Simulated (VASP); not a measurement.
Wanted: the native input for a VASP 6.6.1 run.

```
Task                   : single point
Functional             : PBE
Potentials or basis    : VASP PAW PBE potentials, release 64 (Ca_sv, Sn_d, H)
Cutoff                 : 520 eV
k mesh                 : 1 × 1 × 1
Occupations            : fermi-dirac, width 0.05 eV
Spin                   : no spin polarisation
Dipole correction      : no
Further INCAR settings : LREAL = Auto; ALGO = Normal; EDIFF = 1e-07; NBANDS = 108
```

The structure of Ca12Sn4H7 (a cell with a defect) lies in POSCAR:

```
Ca12Sn4H7
1.0
    4.4330000000     -5.6855000000      0.0000000000
    4.4330000000      5.6855000000      0.0000000000
    0.0000000000      0.0000000000     10.4400000000
Ca Sn H
12 4 7
Direct
    0.8867826353      0.0813653457      0.1272318008
    0.1176488216      0.8753130552      0.3850957854
    0.8117381565      0.5717944400      0.1309195402
    0.1717221017      0.4002156379      0.3616858238
    0.6054534180      0.8090063158      0.3718486590
    0.4433284641      0.1747856798      0.1130938697
    0.8656291229      0.0513120004      0.6131992337
    0.0705089841      0.8543274697      0.8937452107
    0.8483490301      0.5492372546      0.6348371648
    0.1832644456      0.4238413518      0.8585919540
    0.5582782357      0.7871763098      0.8742528736
    0.4197016393      0.2047513271      0.6393678161
    0.3016572963      0.7215324172      0.1246264368
    0.7015938327      0.2855706157      0.3782279693
    0.2994539499      0.7448501331      0.6121360153
    0.7037005618      0.3221510059      0.8836685824
    0.8318698873      0.8356690254      0.2332662835
    0.7902297802      0.7933253743     -0.0108812261
    0.1879578341      0.1868673407      0.2083812261
    0.1633859115      0.1926709348      0.5270785441
    0.8206938083      0.8344832727      0.7536015326
    0.8236436040      0.7716868720      0.4993295019
    0.1780707690      0.1315840923      0.7939942529
```

These files were run (other wordings do the same):

INCAR

```
SYSTEM = Ca12Sn4H7
PREC = Accurate
ENCUT = 520
EDIFF = 1E-7
ISMEAR = -1
SIGMA = 0.05
LREAL = Auto
LASPH = .TRUE.
NELM = 100
ALGO = Normal
ISIF = 2
LWAVE = .FALSE.
LCHARG = .FALSE.
GGA = PE
NBANDS = 108
```

KPOINTS

```
regular mesh
0
G
  1 1 1
  0 0 0
```

Potentials or basis: VASP PAW PBE potentials, release 64 (Ca_sv, Sn_d, H).

The run is started by

```bash
$ cat potpaw_PBE.64/Ca_sv/POTCAR potpaw_PBE.64/Sn_d/POTCAR potpaw_PBE.64/H/POTCAR > POTCAR
$ mpirun -np 1 vasp_gam > vasp.out
```

It gave:

```yaml
Pressure: 1.9 GPa
Largest_force: 1.266 eV/Å
Band_gap_on_the_k_mesh: none (metal or under the smearing width)
```

It took 80 s on 1 thread of Intel(R) Xeon(R) Platinum 8488C (Sapphire Rapids), on a shared host, peak memory 0.5 GiB.
